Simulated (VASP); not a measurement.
# SrAl2H2 (P-3m1) in VASP: further runs, part 2 of 2

VASP 6.6.1. Earlier steps stand in the parts before.

## 3. Single point, PBEsol (strain +0.040 along x and y, -0.080 along z)

The input, INCAR:

```
SYSTEM = SrAl2H2
  ALGO = Normal
  EDIFF = 1E-7
  ENCUT = 520
  GGA = PS
  ISIF = 2
  ISMEAR = 0
  LASPH = .True.
  LCHARG = .False.
  LREAL = .False.
  LWAVE = .False.
  NBANDS = 17
  NELM = 80
  PREC = Accurate
  SIGMA = 0.15
```

The input, KPOINTS:

```
k-points
0
Gamma
  12 12 10
  0 0 0
```

The input, POSCAR:

```
SrAl2H2
1.0
    4.7063098565      0.0000000000      0.0000000000
   -2.3531549283      4.0757838938      0.0000000000
    0.0000000000      0.0000000000      4.3436880000
Sr Al H
1 2 2
Direct
    0.0000000000      0.0000000000      0.0000000000
    0.3333333333      0.6666666667      0.4589000000
    0.6666666667      0.3333333333      0.5411000000
    0.3333333333      0.6666666667      0.0976000000
    0.6666666667      0.3333333333      0.9024000000
```

Potentials or basis: VASP PAW PBE potentials, release 64 (Sr_sv, Al, H).

Started as:

```
$ cat potpaw_PBE.64/Sr_sv/POTCAR potpaw_PBE.64/Al/POTCAR potpaw_PBE.64/H/POTCAR > POTCAR
$ mpirun -np 1 vasp_std > vasp.out
```

OUTCAR:

```text
SYSTEM = SrAl2H2
   EDIFF = 1E-7
   ENCUT = 520
   GGA = PS
   ISIF = 2
   ISMEAR = 0
   LASPH = .True.
   LREAL = .False.
   NELM = 80
   PREC = Accurate

 ion  position               nearest neighbor table
   1  0.000  0.000  0.000-   4 2.75   5 2.75   5 2.75   4 2.75   5 2.75   4 2.75   2 3.37   3 3.37
                             2 3.37   3 3.37   3 3.37   2 3.37   3 3.59   2 3.59   3 3.59   2 3.59
   2  0.333  0.667  0.459-   4 1.57   3 2.74   3 2.74   3 2.74   1 3.37   1 3.37   1 3.37   1 3.59
                             1 3.59   1 3.59
   3  0.667  0.333  0.541-   5 1.57   2 2.74   2 2.74   2 2.74   1 3.37   1 3.37   1 3.37   1 3.59
                             1 3.59   1 3.59
   4  0.333  0.667  0.098-   2 1.57   1 2.75   1 2.75   1 2.75
   5  0.667  0.333  0.902-   3 1.57   1 2.75   1 2.75   1 2.75

  LATTYP: Found a hexagonal cell.
 ALAT       =     4.7063098565
 C/A-ratio  =     0.9229498551

  Lattice vectors:

 A1 = (   4.7063098565,   0.0000000000,   0.0000000000)
 A2 = (  -2.3531549283,   4.0757838938,   0.0000000000)
 A3 = (   0.0000000000,   0.0000000000,   4.3436880000)

Analysis of symmetry for initial positions (statically):
=====================================================================
 Subroutine PRICEL returns:
 Original cell was already a primitive cell.
[... 178 lines left out ...]

 val. band max:        3.9241017145   @ k =   0.0833  -0.0000   0.5000
 cond. band min:       4.0726432082   @ k =   0.0000   0.0000   0.4000
 fundamental gap:      0.1485414936
 Fermi energy:         4.0608124076

 k-point     1 :       0.0000    0.0000    0.0000
  band No.  band energies     occupation
      1     -31.6188      2.00000
      2     -13.6527      2.00000
      3     -13.6527      2.00000
      4     -13.6231      2.00000
      5      -4.7880      2.00000
      6      -0.4853      2.00000
[... 457 lines left out ...]
      4     -13.6316      2.00000
      5      -4.4576      2.00000
      6      -0.9636      2.00000
[... 9 lines left out ...]
     16       8.9679      0.00000
     17       8.9943      0.00000

 [... further k-points ...]
[... 5 lines left out ...]
  --------------------------------------------------------------------------------------
  -------------------------------------------------------------------------------------
  Total       -2.6398981     -2.6398981      5.0970135      0.0000000      0.0000000      0.0000000
  in kB      -50.7630198    -50.7630198     98.0112835      0.0000000      0.0000000      0.0000000
  external PRESSURE =      -1.1715854 kB  Pullay stress =       0.0000000 kB

 VOLUME and BASIS-vectors are now :
 -----------------------------------------------------------------------------
  energy-cutoff  :      520.00
  volume of cell :       83.32
      direct lattice vectors                 reciprocal lattice vectors
     4.706309856  0.000000000  0.000000000     0.212480697  0.122675788  0.000000000
    -2.353154928  4.075783894  0.000000000     0.000000000  0.245351576  0.000000000
     0.000000000  0.000000000  4.343688000     0.000000000  0.000000000  0.230219113

 POSITION                                       TOTAL-FORCE (eV/Angst)
 -----------------------------------------------------------------------------------
      0.00000      0.00000      0.00000        -0.000000      0.000000      0.000000
     -0.00000      2.71719      1.99332        -0.000000     -0.000000      1.396898
      2.35315      1.35859      2.35037         0.000000      0.000000     -1.396898
     -0.00000      2.71719      0.42394         0.000000     -0.000000     -1.517258
      2.35315      1.35859      3.91974        -0.000000      0.000000      1.517258
 -----------------------------------------------------------------------------------
    total drift:                               -0.000000      0.000000     -0.000000

  FREE ENERGIE OF THE ION-ELECTRON SYSTEM (eV)
  ---------------------------------------------------
  free  energy   TOTEN  =       -17.8295905227 eV

  energy  without entropy=      -17.8281039842  energy(sigma->0) =      -17.82884725
```

OSZICAR:

```text
N       E                     dE             d eps       ncg     rms          rms(c)
DAV:   1     0.456349216290E+02    0.45635E+02   -0.77089E+03  5508   0.918E+02
DAV:   2    -0.155929289837E+02   -0.61228E+02   -0.59154E+02  7173   0.161E+02
DAV:   3    -0.185508101295E+02   -0.29579E+01   -0.29456E+01  8830   0.296E+01
DAV:   4    -0.186101148619E+02   -0.59305E-01   -0.59279E-01  7491   0.376E+00
DAV:   5    -0.186111483109E+02   -0.10334E-02   -0.10334E-02  8497   0.457E-01    0.142E+01
DAV:   6    -0.179979302881E+02    0.61322E+00   -0.35929E-01  7143   0.351E+00    0.821E+00
DAV:   7    -0.178342081667E+02    0.16372E+00   -0.81693E-01  7257   0.488E+00    0.217E+00
DAV:   8    -0.178388270284E+02   -0.46189E-02   -0.86586E-02  6371   0.149E+00    0.255E+00
DAV:   9    -0.178427521577E+02   -0.39251E-02   -0.24696E-03  8164   0.285E-01    0.213E+00
DAV:  10    -0.178449606435E+02   -0.22085E-02   -0.10633E-01  6648   0.203E+00    0.104E+01
DAV:  11    -0.178327412544E+02    0.12219E-01   -0.30026E-02  6399   0.119E+00    0.504E+00
DAV:  12    -0.178295701887E+02    0.31711E-02   -0.16806E-02  8869   0.752E-01    0.762E-01
DAV:  13    -0.178296064714E+02   -0.36283E-04   -0.62429E-04  7010   0.160E-01    0.417E-01
DAV:  14    -0.178295862702E+02    0.20201E-04   -0.11696E-04  7850   0.629E-02    0.145E-01
DAV:  15    -0.178295902087E+02   -0.39385E-05   -0.13997E-05  7273   0.243E-02    0.284E-02
DAV:  16    -0.178295905035E+02   -0.29481E-06   -0.56443E-07  7882   0.469E-03    0.587E-03
DAV:  17    -0.178295905227E+02   -0.19226E-07   -0.57374E-08  3717   0.140E-03
   1 F= -.17829591E+02 E0= -.17828847E+02  d E =-.148654E-02
```

Wall time 8.3 min (1 thread of Oxide Virtual Turin-like, shared host); peak memory 0.34 GiB.

Results:

```
Free energy            : -17.8296 eV
Pressure               : -0.1 GPa
Largest force          : 1.517 eV/Å
Band gap on the k mesh : zero (band 9 reaches 4.34 eV, above the bottom of band 10 at 4.10 eV)
```

Forces in eV/Å, atoms in the order of the input:
```
Sr   0.000  0.000  0.000
Al   0.000  0.000  1.397
Al   0.000  0.000 -1.397
H    0.000  0.000 -1.517
H    0.000  0.000  1.517
```

Caveat: the cell differs from its parent crystal (strain +0.040 along x and y, -0.080 along z); the PAW data sets were made with another functional, which shifts forces and pressure a little.

## 4. Single point, PBEsol (strain +0.000 along x and y, +0.040 along z)

The input, INCAR:

```
SYSTEM = SrAl2H2
ALGO = Normal ; EDIFF = 1E-6
ENCUT = 520 ; GGA = PS
ISIF = 2 ; ISMEAR = 0
LASPH = .TRUE. ; LCHARG = .FALSE.
LREAL = .FALSE. ; LWAVE = .FALSE.
NBANDS = 17 ; NELM = 80
PREC = Accurate ; SIGMA = 0.15
```

The input, KPOINTS:

```
k-points
0
G
  12 12 10
  0 0 0
```

Edit POSCAR of step 3 so:

```diff
@@ -2,5 +2,5 @@
 1.0
-    4.7063098565      0.0000000000      0.0000000000
-   -2.3531549283      4.0757838938      0.0000000000
-    0.0000000000      0.0000000000      4.3436880000
+    4.5252979390      0.0000000000      0.0000000000
+   -2.2626489695      3.9190229748      0.0000000000
+    0.0000000000      0.0000000000      4.9102560000
 Sr Al H
```

Potentials or basis: VASP PAW PBE potentials, release 64 (Sr_sv, Al, H).

Started as:

```
$ cat potpaw_PBE.64/Sr_sv/POTCAR potpaw_PBE.64/Al/POTCAR potpaw_PBE.64/H/POTCAR > POTCAR
$ mpirun -np 1 vasp_std > vasp.out
```

OUTCAR:

```text
SYSTEM = SrAl2H2
   EDIFF = 1E-6
   ENCUT = 520
   GGA = PS
   ISIF = 2
   ISMEAR = 0
   LASPH = .TRUE.
   LREAL = .FALSE.
   NELM = 80
   PREC = Accurate

 ion  position               nearest neighbor table
   1  0.000  0.000  0.000-   4 2.66   5 2.66   4 2.66   5 2.66   5 2.66   4 2.66   2 3.45   3 3.45
                             2 3.45   3 3.45   2 3.45   3 3.45   3 3.73   2 3.73   2 3.73   3 3.73
   2  0.333  0.667  0.459-   4 1.77   3 2.64   3 2.64   3 2.64   1 3.45   1 3.45   1 3.45   1 3.73
                             1 3.73   1 3.73
   3  0.667  0.333  0.541-   5 1.77   2 2.64   2 2.64   2 2.64   1 3.45   1 3.45   1 3.45   1 3.73
                             1 3.73   1 3.73
   4  0.333  0.667  0.098-   2 1.77   1 2.66   1 2.66   1 2.66
   5  0.667  0.333  0.902-   3 1.77   1 2.66   1 2.66   1 2.66

  LATTYP: Found a hexagonal cell.
 ALAT       =     4.5252979390
 C/A-ratio  =     1.0850680035

  Lattice vectors:

 A1 = (   4.5252979390,   0.0000000000,   0.0000000000)
 A2 = (  -2.2626489695,   3.9190229748,   0.0000000000)
 A3 = (   0.0000000000,   0.0000000000,   4.9102560000)

Analysis of symmetry for initial positions (statically):
=====================================================================
 Subroutine PRICEL returns:
 Original cell was already a primitive cell.
[... 178 lines left out ...]

 val. band max:        3.7271531453   @ k =   0.0833  -0.0000   0.3000
 cond. band min:       3.7861815412   @ k =   0.0000   0.0833   0.4000
 fundamental gap:      0.0590283959
 Fermi energy:         3.7737945262

 k-point     1 :       0.0000    0.0000    0.0000
  band No.  band energies     occupation
      1     -31.9716      2.00000
      2     -14.0250      2.00000
      3     -13.9623      2.00000
      4     -13.9623      2.00000
      5      -4.7911      2.00000
      6      -0.3304      2.00000
[... 457 lines left out ...]
      4     -13.9686      2.00000
      5      -4.4575      2.00000
      6      -0.8571      2.00000
[... 9 lines left out ...]
     16       8.1823      0.00000
     17       8.4330      0.00000

 [... further k-points ...]
[... 5 lines left out ...]
  --------------------------------------------------------------------------------------
  -------------------------------------------------------------------------------------
  Total       -0.9875515     -0.9875515     -2.8553654      0.0000000      0.0000000      0.0000000
  in kB      -18.1694268    -18.1694268    -52.5343247      0.0000000      0.0000000      0.0000000
  external PRESSURE =     -29.6243927 kB  Pullay stress =       0.0000000 kB

 VOLUME and BASIS-vectors are now :
 -----------------------------------------------------------------------------
  energy-cutoff  :      520.00
  volume of cell :       87.08
      direct lattice vectors                 reciprocal lattice vectors
     4.525297939  0.000000000  0.000000000     0.220979925  0.127582819  0.000000000
    -2.262648969  3.919022975  0.000000000     0.000000000  0.255165639  0.000000000
     0.000000000  0.000000000  4.910256000     0.000000000  0.000000000  0.203655369

 POSITION                                       TOTAL-FORCE (eV/Angst)
 -----------------------------------------------------------------------------------
      0.00000      0.00000      0.00000         0.000000      0.000000      0.000000
     -0.00000      2.61268      2.25332        -0.000000      0.000000     -0.131174
      2.26265      1.30634      2.65694         0.000000     -0.000000      0.131174
     -0.00000      2.61268      0.47924         0.000000      0.000000      0.274967
      2.26265      1.30634      4.43102        -0.000000      0.000000     -0.274967
 -----------------------------------------------------------------------------------
    total drift:                               -0.000000      0.000000     -0.000000

  FREE ENERGIE OF THE ION-ELECTRON SYSTEM (eV)
  ---------------------------------------------------
  free  energy   TOTEN  =       -18.0803149313 eV

  energy  without entropy=      -18.0766221261  energy(sigma->0) =      -18.07846853
```

OSZICAR:

```text
N       E                     dE             d eps       ncg     rms          rms(c)
DAV:   1     0.454701632391E+02    0.45470E+02   -0.75753E+03  5508   0.911E+02
DAV:   2    -0.155910198749E+02   -0.61061E+02   -0.59101E+02  7137   0.162E+02
DAV:   3    -0.185966827975E+02   -0.30057E+01   -0.29933E+01  8997   0.296E+01
DAV:   4    -0.186540845017E+02   -0.57402E-01   -0.57376E-01  7626   0.369E+00
DAV:   5    -0.186551360474E+02   -0.10515E-02   -0.10515E-02  8560   0.462E-01    0.134E+01
DAV:   6    -0.182115125553E+02    0.44362E+00   -0.26592E-01  7122   0.295E+00    0.782E+00
DAV:   7    -0.180821803145E+02    0.12933E+00   -0.57870E-01  7123   0.414E+00    0.193E+00
DAV:   8    -0.180866648020E+02   -0.44845E-02   -0.63930E-02  6967   0.122E+00    0.220E+00
DAV:   9    -0.180890618541E+02   -0.23971E-02   -0.19763E-03  7887   0.273E-01    0.192E+00
DAV:  10    -0.181002408454E+02   -0.11179E-01   -0.57795E-02  7237   0.147E+00    0.675E+00
DAV:  11    -0.180861041668E+02    0.14137E-01   -0.21405E-02  6597   0.962E-01    0.564E+00
DAV:  12    -0.180811519314E+02    0.49522E-02   -0.14620E-02  7635   0.769E-01    0.220E+00
DAV:  13    -0.180806634172E+02    0.48851E-03   -0.16993E-03  8344   0.220E-01    0.140E+00
DAV:  14    -0.180803152240E+02    0.34819E-03   -0.11383E-03  8063   0.199E-01    0.200E-01
DAV:  15    -0.180803148028E+02    0.42119E-06   -0.22938E-04  8699   0.776E-02    0.145E-01
DAV:  16    -0.180803154727E+02   -0.66988E-06   -0.38257E-05  6581   0.413E-02    0.673E-02
DAV:  17    -0.180803149313E+02    0.54136E-06   -0.38763E-06  7025   0.110E-02
   1 F= -.18080315E+02 E0= -.18078469E+02  d E =-.369281E-02
```

stdout:

```text
POSCAR found type information on POSCAR SrAlH
 POSCAR found :  3 types and       5 ions
 scaLAPACK will be used
 -----------------------------------------------------------------------------
|                                                                             |
|                                                                             |
|     You enforced a specific xc type in the INCAR file but a different       |
|     I HOPE YOU KNOW WHAT YOU ARE DOING!                                     |
|                                                                             |
 -----------------------------------------------------------------------------

 LDA part: xc-table for (Slater+PW92), standard interpolation
 POSCAR, INCAR and KPOINTS ok, starting setup
 FFT: planning ... GRIDC
 FFT: planning ... GRID_SOFT
 FFT: planning ... GRID
 WAVECAR not read
 entering main loop
```

Wall time 11 min (1 thread of Oxide Virtual Turin-like, shared host); peak memory 0.36 GiB.

What came out:

```
Free energy            : -18.0803 eV
Pressure               : -3.0 GPa
Largest force          : 0.275 eV/Å
Band gap on the k mesh : zero (band 9 reaches 4.23 eV, above the bottom of band 10 at 3.54 eV)
```

Forces in eV/Å, atoms in the order of the input:
```
Sr   0.000  0.000  0.000
Al   0.000  0.000 -0.131
Al   0.000  0.000  0.131
H    0.000  0.000  0.275
H    0.000  0.000 -0.275
```

Stress tensor (GPa, compression positive):
```
-1.82  0.00  0.00
 0.00 -1.82  0.00
 0.00  0.00 -5.25
```

Caveat: the cell differs from its parent crystal (strain +0.000 along x and y, +0.040 along z); the PAW data sets were made with another functional, which shifts forces and pressure a little.

## 5. Single point, PBEsol (strain +0.040 along x and y, -0.040 along z)

The input, INCAR:

```
SYSTEM = SrAl2H2
PREC     = Accurate       ! precision mode
ENCUT    = 520            ! plane-wave cutoff, eV
EDIFF    = 1E-6           ! SCF threshold, eV
ISMEAR   = 0              ! smearing method
SIGMA    = 0.15           ! smearing width, eV
LREAL    = .FALSE.        ! projectors in reciprocal space
LASPH    = .TRUE.         ! aspherical terms in the spheres
NELM     = 60             ! most SCF steps
ALGO     = Normal         ! electronic algorithm
ISIF     = 2              ! what is computed and relaxed
LWAVE    = .FALSE.        ! write WAVECAR
LCHARG   = .FALSE.        ! write CHGCAR
GGA      = PS             ! functional
NBANDS   = 17             ! bands
```

The input, KPOINTS:

```
Automatic mesh
0
G
  12 12 10
  0 0 0
```

Edit POSCAR of step 4 so:

```diff
@@ -2,5 +2,5 @@
 1.0
-    4.5252979390      0.0000000000      0.0000000000
-   -2.2626489695      3.9190229748      0.0000000000
-    0.0000000000      0.0000000000      4.9102560000
+    4.7063098565      0.0000000000      0.0000000000
+   -2.3531549283      4.0757838938      0.0000000000
+    0.0000000000      0.0000000000      4.5325440000
 Sr Al H
```

Started as:

```
$ cat potpaw_PBE.64/Sr_sv/POTCAR potpaw_PBE.64/Al/POTCAR potpaw_PBE.64/H/POTCAR > POTCAR
$ mpirun -np 1 vasp_std > vasp.out
```

It took 9.5 min on 1 thread of Oxide Virtual Turin-like, shared host; peak memory 0.36 GiB.

The run converged. Its results:

| Item | Value |
| --- | --- |
| Free energy | -17.9743 eV |
| Pressure | -2.6 GPa |
| Largest force | 0.738 eV/Å |
| Band gap on the k mesh | zero (band 9 reaches 4.10 eV, above the bottom of band 10 at 3.77 eV) |

Forces in eV/Å, atoms in the order of the input:
```
Sr   0.000  0.000  0.000
Al   0.000  0.000  0.703
Al   0.000  0.000 -0.703
H    0.000  0.000 -0.738
H    0.000  0.000  0.738
```

Stress tensor (GPa, compression positive):
```
-5.54  0.00  0.00
 0.00 -5.54  0.00
 0.00  0.00  3.20
```

Levels at points of the mesh, in eV from the Fermi level:
```csv
k point,band 5,band 6,band 7,band 8,band 9,band 10,band 11,band 12,band 13,band 14
"(0.00, 0.00, 0.00)",-8.62,-4.36,-2.79,-0.78,-0.78,0.46,2.42,2.42,3.52,3.74
"(0.50, 0.00, 0.00)",-7.00,-6.41,-2.62,-1.53,-1.12,-0.02,2.19,2.72,2.80,3.74
"(0.00, 0.00, 0.50)",-7.11,-6.74,-2.58,0.31,0.31,0.86,0.86,1.05,1.67,1.67
"(0.50, 0.00, 0.50)",-6.43,-5.70,-4.04,-3.57,-1.40,1.23,2.55,3.46,4.32,4.94
```

Caveat: the cell differs from its parent crystal (strain +0.040 along x and y, -0.040 along z); the PAW data sets were made with another functional, which shifts forces and pressure a little.

## 6. Single point, PBEsol (strain +0.080 along x and y, -0.080 along z)

The input, INCAR:

```
SYSTEM = SrAl2H2
PREC = Accurate
ENCUT = 520
EDIFF = 1E-7
ISMEAR = 0
SIGMA = 0.15
LREAL = .False.
LASPH = .True.
NELM = 100
ALGO = Normal
ISIF = 2
LWAVE = .False.
LCHARG = .False.
GGA = PS
NBANDS = 17
```

The input, KPOINTS:

```
regular mesh
0
Gamma
  12 12 10
  0 0 0
```

Edit POSCAR of step 5 so:

```diff
@@ -2,5 +2,5 @@
 1.0
-    4.7063098565      0.0000000000      0.0000000000
-   -2.3531549283      4.0757838938      0.0000000000
-    0.0000000000      0.0000000000      4.5325440000
+    4.8873217741      0.0000000000      0.0000000000
+   -2.4436608870      4.2325448128      0.0000000000
+    0.0000000000      0.0000000000      4.3436880000
 Sr Al H
```

Potentials or basis: VASP PAW PBE potentials, release 64 (Sr_sv, Al, H).

Started as:

```
$ cat potpaw_PBE.64/Sr_sv/POTCAR potpaw_PBE.64/Al/POTCAR potpaw_PBE.64/H/POTCAR > POTCAR
$ mpirun -np 1 vasp_std > vasp.out
```

Wall time 8.7 min (1 thread of Oxide Virtual Turin-like, shared host); peak memory 0.35 GiB.

Results (log left out):

- Free energy: -17.5524 eV
- Pressure: -2.9 GPa
- Largest force: 1.524 eV/Å
- Band gap on the k mesh: zero (band 9 reaches 3.86 eV, above the bottom of band 10 at 3.71 eV)

Forces in eV/Å, atoms in the order of the input:
```
Sr   0.000  0.000  0.000
Al   0.000  0.000  1.386
Al   0.000  0.000 -1.386
H    0.000  0.000 -1.524
H    0.000  0.000  1.524
```

Stress tensor (GPa, compression positive):
```
-8.33  0.00  0.00
 0.00 -8.33  0.00
 0.00  0.00  7.87
```

Levels at points of the mesh, in eV from the Fermi level:
| k point | band 7 | band 8 | band 9 | band 10 | band 11 | band 12 |
| --- | --- | --- | --- | --- | --- | --- |
| (0.00, 0.00, 0.00) | -2.32 | -1.01 | -1.01 | 0.61 | 2.08 | 2.08 |
| (0.50, 0.00, 0.00) | -2.48 | -1.26 | -1.19 | 0.15 | 2.41 | 2.86 |
| (0.00, 0.00, 0.50) | -2.82 | 0.22 | 0.22 | 0.53 | 0.62 | 0.62 |
| (0.50, 0.00, 0.50) | -4.02 | -3.47 | -1.44 | 1.07 | 2.32 | 3.20 |

Caveat: the cell differs from its parent crystal (strain +0.080 along x and y, -0.080 along z); the PAW data sets were made with another functional, which shifts forces and pressure a little.

## 7. Summary

| cell | gap on the mesh (eV) | pressure (GPa) | largest force (eV/Å) |
| --- | --- | --- | --- |
| a = 4.344, b = 4.344, c = 5.099 Å, angles 90.0, 90.0, 120.0°, 5 atoms | none | -0.1 | 0.59 |
| a = 4.706, b = 4.706, c = 4.344 Å, angles 90.0, 90.0, 120.0°, 5 atoms | none | -0.1 | 1.52 |
| a = 4.525, b = 4.525, c = 4.910 Å, angles 90.0, 90.0, 120.0°, 5 atoms | none | -3.0 | 0.27 |
| a = 4.706, b = 4.706, c = 4.533 Å, angles 90.0, 90.0, 120.0°, 5 atoms | none | -2.6 | 0.74 |
| a = 4.887, b = 4.887, c = 4.344 Å, angles 90.0, 90.0, 120.0°, 5 atoms | none | -2.9 | 1.52 |

Alike in all rows: task single point; level PBEsol; potentials or basis VASP PAW PBE potentials, release 64 (Sr_sv, Al, H); no spin polarisation; k mesh 12 × 12 × 10; cutoff (eV) 520; smearing gaussian 0.15 eV.

Caveats: the PAW data sets were made with another functional, which shifts forces and pressure a little.

Total energies depend on the potentials used, so only differences within one code and one set of settings carry meaning.
